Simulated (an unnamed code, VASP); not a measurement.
# TlCl: VASP beside the unnamed code

Aim: how closely do two programs agree when they are given the same cell, functional and k mesh? The cell is taken from a series of runs on this material, whose earlier steps may have relaxed, scaled, displaced or heated it; both programs get it as it stands.

Program: the unnamed code. Level of theory: plane waves, with VASP 6.6.1 beside it; PBE with D4. Results are calculated unless marked as measured.

### Step 1. Set-up

The structure is cubic, space group Pm-3m (No. 221). Conventional cell: a = 3.834 Å, b = 3.834 Å, c = 3.834 Å, α = 90.00°, β = 90.00°, γ = 90.00°. Nearest to Tl lie 8 Cl at 3.32 Å. Nearest to Cl lie 8 Tl at 3.32 Å. Farther neighbours and most contacts between anions are not listed.

Coordinates:

```cif
data_structure
_symmetry_space_group_name_H-M 'Pm-3m'
_symmetry_Int_Tables_number 221
_cell_length_a 3.8340
_cell_length_b 3.8340
_cell_length_c 3.8340
_cell_angle_alpha 90.000
_cell_angle_beta 90.000
_cell_angle_gamma 90.000
_cell_volume 56.36
loop_
_atom_site_label
_atom_site_type_symbol
_atom_site_symmetry_multiplicity
_atom_site_Wyckoff_symbol
_atom_site_fract_x
_atom_site_fract_y
_atom_site_fract_z
_atom_site_occupancy
Tl1 Tl 1 a 0.00000 0.00000 0.00000 1
Cl1 Cl 1 b 0.50000 0.50000 0.50000 1
```

### Step 2. VASP: relaxation of cell and atoms, PBE with D4

The relaxed volume is the usual yardstick between codes: in a stiff, nearly cubic crystal its relative difference is about their pressure difference at one cell divided by the bulk modulus.

Lines of VASP's logs that name or quote its potential files are left out.

Input file INCAR:

```
  PREC = Accurate
  ENCUT = 600
  EDIFF = 1E-7
  ISMEAR = 0
  SIGMA = 0.02
  LREAL = F
  LASPH = T
  NELM = 60
  ALGO = Normal
  ISIF = 3
  LWAVE = F
  LCHARG = F
  GGA = PE
  IVDW = 13
  IBRION = 2
  NSW = 80
  EDIFFG = -0.005
```

Input file POSCAR:

```
TlCl
1.0
    3.8340000000      0.0000000000      0.0000000000
    0.0000000000      3.8340000000      0.0000000000
    0.0000000000      0.0000000000      3.8340000000
Tl Cl
1 1
Direct
    0.0000000000      0.0000000000      0.0000000000
    0.5000000000      0.5000000000      0.5000000000
```

Input file KPOINTS:

```
Automatic mesh
0
Gamma
  6 6 6
```

PAW data sets: Tl_d and Cl (PBE family, release 64).

Started as:

```
mpirun -np 1 vasp_std > vasp.out
```

Numbers of over 12 decimals in the logs are rounded to 6 here.

Log:

```text
[banner, memory and clock lines left out]
POSCAR found type information on POSCAR TlCl
 POSCAR found :  2 types and       2 ions
 LDA part: xc-table for (Slater+PW92), standard interpolation
 POSCAR, INCAR and KPOINTS ok, starting setup
 FFT: planning ... GRIDC
 FFT: planning ... GRID_SOFT
 FFT: planning ... GRID
 WAVECAR not read
 entering main loop
N       E                     dE             d eps       ncg     rms          rms(c)
DAV:   1     0.111910114483E+03    0.11191E+03   -0.11146E+04   576   0.143E+03
DAV:   2    -0.132400571297E+01   -0.11323E+03   -0.10904E+03   662   0.280E+02
DAV:   3    -0.637699368219E+01   -0.50530E+01   -0.50396E+01   674   0.516E+01
DAV:   4    -0.641274684942E+01   -0.35753E-01   -0.35750E-01   650   0.522E+00
DAV:   5    -0.641323917778E+01   -0.49233E-03   -0.49233E-03   680   0.603E-01    0.323E+00
DAV:   6    -0.603225589056E+01    0.38098E+00   -0.75970E-01   644   0.516E+00    0.210E+00
DAV:   7    -0.600530940727E+01    0.26946E-01   -0.14836E-01   584   0.205E+00    0.127E+00
DAV:   8    -0.600453117087E+01    0.77824E-03   -0.21090E-02   620   0.115E+00    0.202E-01
DAV:   9    -0.600414738280E+01    0.38379E-03   -0.19646E-03   664   0.263E-01    0.998E-02
DAV:  10    -0.600434306616E+01   -0.19568E-03   -0.49768E-04   584   0.135E-01    0.293E-02
DAV:  11    -0.600433830796E+01    0.47582E-05   -0.25457E-05   668   0.404E-02    0.882E-03
DAV:  12    -0.600433864344E+01   -0.33548E-06   -0.31005E-06   604   0.141E-02    0.261E-03
DAV:  13    -0.600433883423E+01   -0.19079E-06   -0.46810E-07   596   0.418E-03    0.163E-03
DAV:  14    -0.600433873502E+01    0.99211E-07   -0.72615E-08   346   0.200E-03
   1 F= -.66476239E+01 E0= -.66476239E+01  d E =-.664762E+01
[... from here on, the cycles between the ionic steps are left out ...]
   2 F= -.66489888E+01 E0= -.66489888E+01  d E =-.136488E-02
   3 F= -.66507124E+01 E0= -.66507124E+01  d E =-.308855E-02
   4 F= -.66711322E+01 E0= -.66711322E+01  d E =-.235083E-01
   5 F= -.67876190E+01 E0= -.67876190E+01  d E =-.139995E+00
   6 F= -.67449200E+01 E0= -.67449200E+01  d E =-.972961E-01
   7 F= -.67814782E+01 E0= -.67814782E+01  d E =-.133854E+00
   8 F= -.67971815E+01 E0= -.67971815E+01  d E =-.149558E+00
   9 F= -.67979758E+01 E0= -.67979758E+01  d E =-.150352E+00
  10 F= -.67983969E+01 E0= -.67983969E+01  d E =-.150773E+00
  11 F= -.67964612E+01 E0= -.67964612E+01  d E =0.193569E-02
       N       E                     dE             d eps       ncg     rms          rms(c)
DAV:   1    -0.601629337922E+01   -0.55657E-02   -0.14102E-01   560   0.322E+00    0.513E-01
DAV:   2    -0.600985124582E+01    0.64421E-02   -0.13848E-02   560   0.903E-01    0.152E-01
DAV:   3    -0.600900509307E+01    0.84615E-03   -0.30269E-03   560   0.446E-01    0.116E-01
DAV:   4    -0.600896632380E+01    0.38769E-04   -0.10302E-04   654   0.805E-02    0.348E-02
DAV:   5    -0.600896140923E+01    0.49146E-05   -0.19097E-05   608   0.291E-02    0.644E-03
DAV:   6    -0.600896084147E+01    0.56777E-06   -0.15841E-06   572   0.930E-03    0.222E-03
DAV:   7    -0.600896075766E+01    0.83802E-07   -0.15836E-07   434   0.337E-03
  12 F= -.67984100E+01 E0= -.67984100E+01  d E =-.131045E-04
[... lines that VASP prints between these steps are left out, but for these:]
 ZBRENT: increasing intervall
 ZBRENT: increasing intervall
 ZBRENT: increasing intervall
 ZBRENT: bracketing found
 ZBRENT: interpolating
 ZBRENT: bisectioning
 ZBRENT: interpolating
 ZBRENT: interpolating
 ZBRENT: accuracy reached
 reached required accuracy - stopping structural energy minimisation
```

From OUTCAR (step 2):

```text
 ion  position               nearest neighbor table
   1  0.000  0.000  0.000-   2 3.32   2 3.32   2 3.32   2 3.32   2 3.32   2 3.32   2 3.32   2 3.32

   2  0.500  0.500  0.500-   1 3.32   1 3.32   1 3.32   1 3.32   1 3.32   1 3.32   1 3.32   1 3.32

----------------------------------------------------------------------------------------

  volume of cell :      56.3581

  direct lattice vectors                    reciprocal lattice vectors
     3.834000000  0.000000000  0.000000000     0.260824204  0.000000000  0.000000000
     0.000000000  3.834000000  0.000000000     0.000000000  0.260824204  0.000000000
     0.000000000  0.000000000  3.834000000     0.000000000  0.000000000  0.260824204

 Following reciprocal coordinates:
            Coordinates               Weight
  0.000000  0.000000  0.000000      1.000000
  0.166667  0.000000  0.000000      6.000000
  0.333333  0.000000  0.000000      6.000000
  0.500000  0.000000  0.000000      3.000000
  0.166667  0.166667  0.000000     12.000000
  0.333333  0.166667  0.000000     24.000000
  0.500000  0.166667  0.000000     12.000000
  0.333333  0.333333  0.000000     12.000000
  0.500000  0.333333  0.000000     12.000000
  0.500000  0.500000  0.000000      3.000000
  0.166667  0.166667  0.166667      8.000000
  0.333333  0.166667  0.166667     24.000000
  0.500000  0.166667  0.166667     12.000000
  0.333333  0.333333  0.166667     24.000000
  0.500000  0.333333  0.166667     24.000000
  0.500000  0.500000  0.166667      6.000000
  0.333333  0.333333  0.333333      8.000000
  0.500000  0.333333  0.333333     12.000000
  0.500000  0.500000  0.333333      6.000000
  0.500000  0.500000  0.500000      1.000000
   k-points           NKPTS =     20   k-points in BZ     NKDIM =     20   number of bands    NBANDS=     14
   number of dos      NEDOS =    301   number of ions     NIONS =      2
   total plane-waves  NPLWV =  32768
   dimension x,y,z NGX =    32 NGY =   32 NGZ =   32
   dimension x,y,z NGXF=    64 NGYF=   64 NGZF=   64
   ions per type =               1   1
[...]
1     -11.2862      2.00000
      2      -7.9846      2.00000
      3      -7.8829      2.00000
      4      -7.8794      2.00000
      5      -7.8661      2.00000
      6      -7.8356      2.00000
      7      -2.9436      2.00000
      8       0.4519      2.00000
      9       1.0006      2.00000
     10       1.3763      2.00000
     11       4.7209      0.00000
     12       7.6152      0.00000
     13       8.5778      0.00000
     14      11.1560      0.00000

 k-point     8 :       0.3333    0.3333    0.0000
  band No.  band energies     occupation
      1     -11.2724      2.00000
      2      -7.9608      2.00000
      3      -7.8662      2.00000
      4      -7.8649      2.00000
      5      -7.8612      2.00000
      6      -7.8461      2.00000
      7      -2.4759      2.00000
      8      -0.3321      2.00000
      9       0.9440      2.00000
     10       0.9929      2.00000
     11       5.8018      0.00000
     12       6.8814      0.00000
     13       9.0978      0.00000
     14      11.2467      0.00000

 k-point     9 :       0.5000    0.3333    0.0000
  band No.  band energies     occupation
      1     -11.2441      2.00000
      2      -7.9532      2.00000
      3      -7.8757      2.00000
      4      -7.8626      2.00000
      5      -7.8600      2.00000
      6      -7.8140      2.00000
      7      -2.2595      2.00000
      8      -0.3179      2.00000
      9       0.3355      2.00000
     10       1.0264      2.00000
     11       5.8993      0.00000
     12       6.8280      0.00000
     13       9.3089      0.00000
     14      10.8717      0.00000

 k-point    10 :       0.5000    0.5000    0.0000
  band No.  band energies     occupation
      1     -11.2230      2.00000
      2      -7.9434      2.00000
      3      -7.8721      2.00000
      4      -7.8721      2.00000
      5      -7.8529      2.00000
      6      -7.7825      2.00000
      7      -1.4858      2.00000
      8      -0.6306      2.00000
      9      -0.6306      2.00000
     10       1.0395      2.00000
     11       6.5736      0.00000
     12       6.5736      0.00000
     13       9.8558      0.00000
     14      10.2229      0.00000

------------------------ aborting loop because EDIFF is reached ----------------------------------------

  DFT-D4 for vdW energy calculation

  Edisp (eV):   -0.78945

  FORCE on cell =-STRESS in cart. coord.  units (eV):
  Direction    XX          YY          ZZ          XY          YZ          ZX
  --------------------------------------------------------------------------------------
  augment    79.89309    79.89309    79.89309     0.00000     0.00000     0.00000
  -------------------------------------------------------------------------------------
  Total      -0.00000    -0.00000    -0.00000     0.00000     0.00000     0.00000
  in kB      -0.00004    -0.00004    -0.00004     0.00000     0.00000     0.00000
  external pressure =       -0.00 kB  Pullay stress =        0.00 kB

 VOLUME and BASIS-vectors are now :
 -----------------------------------------------------------------------------
  energy-cutoff  :      600.00
  volume of cell :       61.63
      direct lattice vectors                 reciprocal lattice vectors
     3.950065959 -0.000000000  0.000000000     0.253160330  0.000000000 -0.000000000
    -0.000000000  3.950065959 -0.000000000     0.000000000  0.253160330 -0.000000000
     0.000000000  0.000000000  3.950065959    -0.000000000  0.000000000  0.253160330

 POSITION                                       TOTAL-FORCE (eV/Angst)
 -----------------------------------------------------------------------------------
      0.00000      0.00000      3.95007         0.000000     -0.000000      0.000000
      1.97503      1.97503      1.97503        -0.000000      0.000000      0.000000
 -----------------------------------------------------------------------------------
    total drift:                                0.000000      0.000000     -0.000000

  FREE ENERGIE OF THE ION-ELECTRON SYSTEM (eV)
  ---------------------------------------------------
  free  energy   TOTEN  =        -6.7984099604 eV

  energy  without entropy=       -6.7984099604  energy(sigma->0) =       -6.79840996

 reached required accuracy - stopping structural energy minimisation

[... 10 further parts left out ...]
```

CONTCAR:

```
TlCl
   1.00000000000000
     3.9500659593928344   -0.0000000000000000    0.0000000000000000
    -0.0000000000000000    3.9500659593928344   -0.0000000000000000
     0.0000000000000000    0.0000000000000000    3.9500659593928344
  Tl              Cl
     1     1
Direct
     0.0000000000000000    0.0000000000000000    1.0000000000000000
     0.5000000000000000    0.5000000000000000    0.5000000000000000
```

(Continued in part 2 of 2.)

[Lines on the potential files, build, host, timing and source positions are cut from VASP's logs without a mark.]

[Logs are printed without paths, hosts, clocks, repeated set-up lines and the standing remarks that a program may print on its own settings, such as how far it seeks lower states.]

[Hosts, paths, dates, database ids (printed as entryN), source tags and the programs' standing remarks are cut or masked in the printed files.]

[VASP runs that did not converge can be left out without a line of their own.]
